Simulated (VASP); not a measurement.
# FeAg2SnS4 (I-42m) in VASP: single point with r2SCAN

Aim: the single point of FeAg2SnS4 with r2SCAN.

Everything below comes from runs of VASP 6.6.1. Logs are shortened: lines on timing, memory, paths and dates and some standing lists are left out, and cuts for length are marked.

## Step 1: Starting point

It takes space group I-42m (No. 121, tetragonal). Conventional cell: a = 5.718 Å, b = 5.718 Å, c = 10.917 Å, α = 90.00°, β = 90.00°, γ = 90.00°. Fe (site symmetry -42m) has 4 S at 2.45 Å as nearest neighbours. Sn (site symmetry -42m) is surrounded by 4 S at 2.52 Å. Ag (site symmetry -4) is surrounded by 4 S at 2.40 Å. Around S (site symmetry m) lie 2 Ag at 2.40 Å and 1 Fe at 2.45 Å and 1 Sn at 2.52 Å.

## Step 2: Single point, r2SCAN

POSCAR reads:

```
FeAg2SnS4
1.0
   -2.8588448200      2.8588448200      5.4587002200
    2.8588448200     -2.8588448200      5.4587002200
    2.8588448200      2.8588448200     -5.4587002200
Fe Sn Ag S
1 1 2 4
Direct
    0.0000000000      0.0000000000      0.0000000000
    0.5000000000      0.5000000000      0.0000000000
    0.2500000000      0.7500000000      0.5000000000
    0.7500000000      0.2500000000      0.5000000000
    0.3770000000      0.3770000000      0.4900000000
    0.6230000000      0.1130000000      0.0000000000
    0.8870000000      0.8870000000      0.5100000000
    0.1130000000      0.6230000000      0.0000000000
```

INCAR.step1 reads:

```
SYSTEM = FeAg2SnS4
ALGO = Normal ; EDIFF = 1E-4
ENCUT = 520 ; GGA = PE
ISMEAR = -1 ; LASPH = .True.
LCHARG = .False. ; LREAL = .False.
LWAVE = .True. ; NBANDS = 44
NELM = 100 ; PREC = Accurate
SIGMA = 0.0185
```

INCAR.step2 reads:

```
SYSTEM = FeAg2SnS4
ALGO = Normal ; EDIFF = 1E-6
ENCUT = 520 ; ISIF = 2
ISMEAR = -1 ; ISTART = 1
LASPH = .True. ; LCHARG = .False.
LMIXTAU = .True. ; LREAL = .False.
LWAVE = .False. ; METAGGA = R2SCAN
NBANDS = 44 ; NELM = 100
PREC = Accurate ; SIGMA = 0.0185
```

KPOINTS reads:

```
k-points
0
Gamma
  5 5 5
  0 0 0
```

Potentials or basis: VASP PAW PBE potentials, release 64 (Fe, Sn_d, Ag, S).

On the command line:

```sh
$ cat potpaw_PBE.64/Fe/POTCAR potpaw_PBE.64/Sn_d/POTCAR potpaw_PBE.64/Ag/POTCAR potpaw_PBE.64/S/POTCAR > POTCAR
$ cp INCAR.step1 INCAR
$ mpirun -np 1 vasp_std > vasp.out
$ cp INCAR.step2 INCAR
$ mpirun -np 1 vasp_std > vasp.out
```

OUTCAR:

```text
SYSTEM = FeAg2SnS4
   EDIFF = 1E-6
   ENCUT = 520
   ISIF = 2
   ISMEAR = -1
   ISTART = 1
   LASPH = .True.
   LREAL = .False.
   METAGGA = R2SCAN
   NELM = 100
   PREC = Accurate

 ion  position               nearest neighbor table
   1  0.000  0.000  0.000-   6 2.45   7 2.45   8 2.45   5 2.45
   2  0.500  0.500  0.000-   7 2.52   6 2.52   8 2.52   5 2.52
   3  0.250  0.750  0.500-   5 2.40   6 2.40   7 2.40   8 2.40
   4  0.750  0.250  0.500-   5 2.40   7 2.40   8 2.40   6 2.40
   5  0.377  0.377  0.490-   3 2.40   4 2.40   1 2.45   2 2.52
   6  0.623  0.113  0.000-   4 2.40   3 2.40   1 2.45   2 2.52
   7  0.887  0.887  0.510-   3 2.40   4 2.40   1 2.45   2 2.52
   8  0.113  0.623  0.000-   3 2.40   4 2.40   1 2.45   2 2.52

  LATTYP: Found a body centered tetragonal cell.
 ALAT       =     5.7176896400
 C/A-ratio  =     1.9094076677

  Lattice vectors:

 A1 = (  -2.8588448200,   2.8588448200,   5.4587002200)
 A2 = (   2.8588448200,  -2.8588448200,   5.4587002200)
 A3 = (   2.8588448200,   2.8588448200,  -5.4587002200)

Analysis of symmetry for initial positions (statically):
=====================================================================
 Subroutine PRICEL returns:
 Original cell was already a primitive cell.

 Routine SETGRP: Setting up the symmetry group for a
 body centered tetragonal supercell.

 Subroutine GETGRP returns: Found  8 space group operations
 (whereof  8 operations were pure point group operations)
 out of a pool of 16 trial point group operations.

The static configuration has the point symmetry D_2d.

Analysis of symmetry for dynamics (positions and initial velocities):
=====================================================================
 Subroutine PRICEL returns:
 Original cell was already a primitive cell.

 Routine SETGRP: Setting up the symmetry group for a
 body centered tetragonal supercell.

 Subroutine GETGRP returns: Found  8 space group operations
 (whereof  8 operations were pure point group operations)
 out of a pool of 16 trial point group operations.

The dynamic configuration has the point symmetry D_2d.

 Subroutine INISYM returns: Found  8 space group operations
 (whereof  8 operations are pure point group operations),
 and found     1 'primitive' translations

----------------------------------------------------------------------------------------

[... 102 lines left out ...]
   NFREE  =      0    steps in history (QN), initial steepest desc. (CG)
   ISIF   =      2    stress and relaxation
   ISYM   =      2    0-nonsym 1-usesym 2-fastsym
   POTIM  = 0.5000    time-step for ionic-motion
   TEBEG  =    0.0;   TEEND  =   0.0 temperature during run
   PSTRESS=    0.0 pullay stress
   NELECT =      68.0000    total number of electrons
   NUPDOWN=      -1.0000    fix difference up-down
   EMIN   =  10.00;   EMAX   =-10.00  energy-range for DOS
   EFERMI =   0.00;   METHOD = LEGACY
   ISMEAR =    -1;   SIGMA  =   0.02  broadening in eV -4-tet -1-fermi 0-gaus
   EFERMI_NEDOS =   21; number of points for ismear=-14 and -15
   IALGO  =     38    algorithm
   IMIX   =      4    mixing-type and parameters
     AMIX     =   0.40;   BMIX     =  1.00
     AMIX_MAG =   1.60;   BMIX_MAG =  1.00
  volume/ion in A,a.u.               =      22.31       150.53
  Fermi-wavevector in a.u.,A,eV,Ry     =   1.186864  2.242848 19.165798  1.408646
  Thomas-Fermi vector in A             =   2.323028
   LORBIT       =      0    0 simple, 1 ext, 2 COOP (PROOUT), +10 PAW based schemes
   METAGGA = R2SCAN    functional components
   LHFCALC =     F    Hartree Fock is set to
   AEXX    =    0.0000 exact exchange contribution
   IVDW    =     0    specifies the selected vdW correction
   LEPSILON=     F    determine dielectric tensor
   LRPA    =     F    only Hartree local field effects (RPA)
 non-spin polarized calculation
  energy-cutoff  :      520.00
  volume of cell :      178.46
 maximum number of plane-waves:      4821
 NGX is ok and might be reduce to    54
   NGX = 25   NGY = 25   NGZ = 25

 number of electron      68.0000007 magnetization

 Free energy of the ion-electron system (eV)
  ---------------------------------------------------
  ext. energy  EPLUGINS =         0.00000000
  ---------------------------------------------------
  free energy    TOTEN  =      -113.44463237 eV

  energy without entropy =     -113.43675340  energy(sigma->0) =     -113.44069289

 E-fermi :   4.8752     XC(G=0): -10.2248

 val. band max:        4.8614960022   @ k =  -0.2000   0.2000   0.2000
 cond. band min:       4.9244210172   @ k =  -0.4000  -0.4000   0.4000
 fundamental gap:      0.0629250150
 Fermi energy:         4.8751859268

 k-point     1 :       0.0000    0.0000    0.0000
  band No.  band energies     occupation
      1     -18.0848      2.00000
      2     -18.0848      2.00000
      3     -18.0784      2.00000
      4     -18.0118      2.00000
      5     -18.0018      2.00000
      6     -10.0324      2.00000
[... 835 lines left out ...]
     43       9.9967      0.00000
     44      10.0331      0.00000

------------------------ aborting loop because EDIFF is reached ----------------------------------------

  FORCE on cell =-STRESS in cart. coord.  units (eV):
  Direction    XX          YY          ZZ          XY          YZ          ZX
  --------------------------------------------------------------------------------------
  -------------------------------------------------------------------------------------
  Total       -0.4252628     -0.4252628     -1.5966760      0.0000000      0.0000000      0.0000000
  in kB       -3.8180147     -3.8180147    -14.3349759      0.0000000      0.0000000      0.0000000
  external PRESSURE =      -7.3236684 kB  Pullay stress =       0.0000000 kB

 VOLUME and BASIS-vectors are now :
 -----------------------------------------------------------------------------
  energy-cutoff  :      520.00
  volume of cell :      178.46
      direct lattice vectors                 reciprocal lattice vectors
    -2.858844820  2.858844820  5.458700220     0.000000000  0.174895817  0.091596897
     2.858844820 -2.858844820  5.458700220     0.174895817  0.000000000  0.091596897
     2.858844820  2.858844820 -5.458700220     0.174895817  0.174895817  0.000000000

 POSITION                                       TOTAL-FORCE (eV/Angst)
 -----------------------------------------------------------------------------------
      0.00000      0.00000      0.00000         0.000000      0.000000      0.000000
      0.00000      0.00000      5.45870         0.000000      0.000000      0.000000
      2.85884      0.00000      2.72935         0.000000      0.000000      0.000000
      0.00000      2.85884      2.72935         0.000000      0.000000      0.000000
      1.40083      1.40083      1.44110        -0.750275     -0.750275     -2.009047
     -1.45801      1.45801      4.01760        -0.750275      0.750275      2.009047
      1.45801      1.45801      6.89980         0.750275      0.750275     -2.009047
      1.45801     -1.45801      4.01760         0.750275     -0.750275      2.009047
 -----------------------------------------------------------------------------------
    total drift:                                0.000051      0.000051      0.000039

  FREE ENERGIE OF THE ION-ELECTRON SYSTEM (eV)
  ---------------------------------------------------
  free  energy   TOTEN  =      -113.4446323694 eV

  energy  without entropy=     -113.4367534024  energy(sigma->0) =     -113.44069289
```

OUTCAR.step1:

```text
SYSTEM = FeAg2SnS4
   EDIFF = 1E-4
   ENCUT = 520
   GGA = PE
   ISMEAR = -1
   LASPH = .True.
[... 1083 lines left out ...]
     -1.45801      1.45801      4.01760        -0.891934      0.891934      1.799340
      1.45801      1.45801      6.89980         0.891934      0.891934     -1.799340
      1.45801     -1.45801      4.01760         0.891934     -0.891934      1.799340
 -----------------------------------------------------------------------------------
    total drift:                                0.000004      0.000004      0.000003

  FREE ENERGIE OF THE ION-ELECTRON SYSTEM (eV)
  ---------------------------------------------------
  free  energy   TOTEN  =       -33.5776270762 eV

  energy  without entropy=      -33.5683646587  energy(sigma->0) =      -33.57299587
```

It took 13 min on 1 thread of Intel Xeon Platinum 8488C (Sapphire Rapids), shared host; peak memory 0.5 GiB.

Results:

```
Free energy            : -113.4446 eV
Pressure               : -0.7 GPa
Largest force          : 2.272 eV/Å
Band gap on the k mesh : none (metal or under the smearing width)
```

Forces in eV/Å, atoms in the order of the input:
```
Fe   0.000  0.000  0.000
Sn   0.000  0.000  0.000
Ag   0.000  0.000  0.000
Ag   0.000  0.000  0.000
S   -0.750 -0.750 -2.009
S   -0.750  0.750  2.009
S    0.750  0.750 -2.009
S    0.750 -0.750  2.009
```

Stress tensor (GPa, compression positive):
```
-0.38  0.00  0.00
 0.00 -0.38  0.00
 0.00  0.00 -1.43
```

Caveat: the PAW data sets were made with another functional, which shifts forces and pressure a little; the run has no spin polarisation. Spin polarisation is off, so any magnetic state and its effect on volume and gap are missing.
